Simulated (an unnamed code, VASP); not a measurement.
# Cross-check of Pt15S32 (V_Pt) between VASP and the unnamed code, part 2 of 2

Aim: how closely do two programs agree when they are given the same cell, functional and k mesh?  The cell is taken from a series of runs on this material, whose earlier steps may have relaxed or scaled it; both programs get it as it stands.

VASP 6.6.1 and the unnamed code.

So far: The structure; the unnamed code: relaxation, LDA.

## (3) VASP: single point, LDA

Level of this step: LDA; plane waves and PAW (Pt, S) (VASP).

The same cell, functional (in two slightly different forms), mesh and smearing now go to VASP, with its own data sets and cutoff.

Lines of VASP's logs that name or quote its potential files are left out.

File INCAR:

```
SYSTEM = Pt15S32
PREC = Accurate
ENCUT = 400
EDIFF = 1E-06
NELM = 120
ISMEAR = -1
SIGMA = 0.01
LREAL = Auto
ALGO = Normal
GGA = CA
NBANDS = 208
LASPH = .TRUE.
LORBIT = 11
LWAVE = .FALSE.
LCHARG = .FALSE.
ISIF = 2
GGA_COMPAT = .FALSE.
EFERMI = MIDGAP
NCORE = 2
```

File POSCAR:

```
Pt15S32
1.0
   14.0535002874      0.0000000000      0.0000000000
   -7.0267501437     12.1706882609      0.0000000000
    0.0000000000      0.0000000000     16.0000000000
Pt S
15 32
Direct
    0.0848343249      0.1669807784      0.5014370625
    0.0841576726      0.4153339476      0.4991205000
    0.0814040508      0.6643752454      0.5000617500
    0.0817293351      0.9151447117      0.5012755625
    0.3308749522      0.1652844077      0.4999768750
    0.3343306191      0.4153558034      0.5006434375
    0.3331101868      0.6654451931      0.5015926250
    0.3335030697      0.9185515856      0.5009995625
    0.5852743677      0.1664218125      0.5004428750
    0.5818645047      0.6674930641      0.4993772500
    0.5842059384      0.9151320584      0.4997203125
    0.8323205148      0.1673508479      0.4986477500
    0.8341309652      0.4164582061      0.4983080000
    0.8327686363      0.6677031591      0.5014104375
    0.8315260086      0.9150701062      0.4988796250
    0.2508401587      0.0013928547      0.5773038125
    0.1663399043      0.0852436590      0.4246071875
    0.2513465747      0.2524353540      0.5760287500
    0.1677240530      0.3333020215      0.4258586875
    0.2485384629      0.4976878768      0.5751700000
    0.1656400731      0.5842158510      0.4230535625
    0.2510813243      0.7498607970      0.5741864375
    0.1643402824      0.8316652915      0.4238050625
    0.5023126018      0.0004560137      0.5759688125
    0.4164422743      0.0847919179      0.4229798125
    0.4997494994      0.2494165437      0.5775833750
    0.4185060954      0.3355369813      0.4237030625
    0.5018170692      0.5022899995      0.5761266250
    0.4152804509      0.5833513149      0.4228189375
    0.5022869047      0.7515335044      0.5751520000
    0.4182623307      0.8345652918      0.4256153125
    0.7520767703      0.0000946536      0.5763390625
    0.6687887891      0.0833959410      0.4246131250
    0.7478870252      0.2480816150      0.5763613125
    0.6665073177      0.3347416278      0.4228990000
    0.7480812194      0.4977253439      0.5759871250
    0.6684960978      0.5828580807      0.4245354375
    0.7491146882      0.7507233613      0.5771808750
    0.6650036647      0.8309673852      0.4245525000
    0.0013407990      0.0010236890      0.5742195625
    0.9165379456      0.0851261636      0.4251572500
    0.0023039420      0.2514661402      0.5763687500
    0.9173300919      0.3354086402      0.4251948125
    0.0001319645      0.4979523647      0.5755189375
    0.9163021896      0.5831730176      0.4223836875
    0.0013868940      0.7489287216      0.5757651875
    0.9175808658      0.8318918193      0.4247390625
```

File KPOINTS:

```
Automatic mesh
0
Gamma
1 1 1
0 0 0
```

Potentials, in the order of the species: Pt and S (LDA family, release 64).

Run with:

```sh
$ mpirun -np 8 vasp_gam
```

Numbers of over 12 decimals in the logs are rounded to 6 here.

The log of the run:

```text
[banner, memory and clock lines left out]
running    8 mpi-ranks, on    1 nodes
[...]
LDA part: xc-table for (Slater(with rela. corr.)+CA(PZ))
 , standard interpolation
 POSCAR, INCAR and KPOINTS ok, starting setup
[...]
entering main loop
       N       E                     dE             d eps       ncg     rms          rms(c)
DAV:   1     0.312072688601E+04    0.31207E+04   -0.12537E+05   416   0.112E+03
DAV:   2     0.123133320251E+03   -0.29976E+04   -0.28829E+04   624   0.255E+02
DAV:   3    -0.279813465064E+03   -0.40295E+03   -0.39543E+03   488   0.103E+02
DAV:   4    -0.296235604783E+03   -0.16422E+02   -0.16135E+02   520   0.224E+01
[...]
DAV:  36    -0.273099252192E+03   -0.24618E-05   -0.19025E-07   224   0.359E-04    0.190E-03
DAV:  37    -0.273099254734E+03   -0.25418E-05   -0.25583E-07   224   0.336E-04    0.117E-03
DAV:  38    -0.273099255347E+03   -0.61240E-06   -0.25151E-08   232   0.211E-04
   1 F= -.27309926E+03 E0= -.27308389E+03  d E =-.307403E-01
```

OUTCAR, selected parts (step 3):

```text
  Total       -4.7802125     -4.1729429     -3.4293727     -1.0637697      1.1277334     -2.5409003
  in kB       -2.7985828     -2.4430558     -2.0077316     -0.6227856      0.6602333     -1.4875740
  external PRESSURE =      -2.4164567 kB  Pullay stress =       0.0000000 kB

 POSITION                                       TOTAL-FORCE (eV/Angst)
 -----------------------------------------------------------------------------------
      0.01889      2.03227      8.02299        -0.511278      0.067485     -0.262766
     -1.73574      5.05490      7.98593        -0.362986      0.372574      0.072591
     -3.52439      8.08590      8.00099         0.280028      0.376931     -0.170215
     -5.28191     11.13794      8.02041         0.439780      0.423907     -0.332391
      3.48854      2.01163      7.99963         0.655069      0.854913      0.053223
      1.77991      5.05517      8.01030         1.056654      0.639721     -0.249942
      0.00545      8.09893      8.02548        -0.136807      0.267196     -0.555136
     -1.76755     11.17940      8.01599         0.272749     -0.391555     -0.346858
      7.05575      2.02547      8.00709        -1.323085      0.955236     -0.422638
      3.48693      8.12385      7.99004         0.768378     -0.748059      0.130887
      1.77973     11.13779      7.99553        -0.235115      0.606956      0.194823
     10.52108      2.03677      7.97836         0.679206      0.065491      0.817842
      8.79611      5.06858      7.97293        -0.942678     -0.000978      0.440838
      7.01153      8.12641      8.02257        -0.060505     -1.271608     -0.106774
[...]
-----------------------------------------------------------------------------------
    total drift:                                0.002561      0.011330      0.000947

  FREE ENERGIE OF THE ION-ELECTRON SYSTEM (eV)
  ---------------------------------------------------
  free  energy   TOTEN  =      -273.0992553466 eV

  energy  without entropy=     -273.0685150099  energy(sigma->0) =     -273.08388518

[... 3 further parts left out ...]
[key lines of the parts left out:]
E-fermi :  -2.3067
```

## (4) Differences

Known differences besides the PAW data sets themselves: the two LDA forms differ slightly; the data sets hold 462 valence electrons in the unnamed code (default PAW (the set named soft_2) files) and 342 in VASP; the cutoff is 420 eV in the unnamed code and 400 eV in VASP (PREC = Accurate, projectors in real space); the unnamed code makes its cores anew for this functional, VASP keeps those of its LDA data sets. Total energies have different zeros and are not compared.

Forces on 10 of the 47 atoms, picked by the larger force of the two programs (eV/Å; atoms numbered as in POSCAR):

| atom | unnamed code x, y, z | VASP x, y, z |
| --- | --- | --- |
| Pt5 | 0.652, 0.853, 0.054 | 0.655, 0.855, 0.053 |
| Pt6 | 1.071, 0.639, -0.249 | 1.057, 0.640, -0.250 |
| Pt9 | -1.324, 0.963, -0.423 | -1.323, 0.955, -0.423 |
| Pt10 | 0.767, -0.748, 0.130 | 0.768, -0.748, 0.131 |
| Pt12 | 0.678, 0.068, 0.817 | 0.679, 0.065, 0.818 |
| Pt13 | -0.946, -0.002, 0.442 | -0.943, -0.001, 0.441 |
| Pt14 | -0.066, -1.276, -0.105 | -0.061, -1.272, -0.107 |
| S26 | -0.075, -0.274, -0.840 | -0.074, -0.271, -0.849 |
| S27 | -0.056, -0.498, 0.668 | -0.053, -0.494, 0.678 |
| S35 | 0.321, -0.328, 0.730 | 0.316, -0.325, 0.742 |

The forces differ by 3.1 meV/Å r.m.s., which is 0.8 % of the r.m.s. force of 0.39 eV/Å (both taken over all components).

## (5) What came out

- r.m.s. force difference (single point, LDA): 0.79 % of the r.m.s. force

What this shows: The r.m.s. force difference is 0.79 % of the r.m.s. force (single point, LDA), within the 3 % picked in this series as the mark of a large difference. 1 further run on this material is not shown. How closely two codes agree says nothing of how well the functional describes the real material.

[Lines on the potential files, build, host, timing and source positions are cut from VASP's logs without a mark.]

[Logs are printed without paths, hosts, clocks, repeated set-up lines and the standing remarks that a program may print on its own settings, such as how far it seeks lower states.]

[Hosts, paths, dates, database ids (printed as entryN), source tags and the programs' standing remarks are cut or masked in the printed files.]
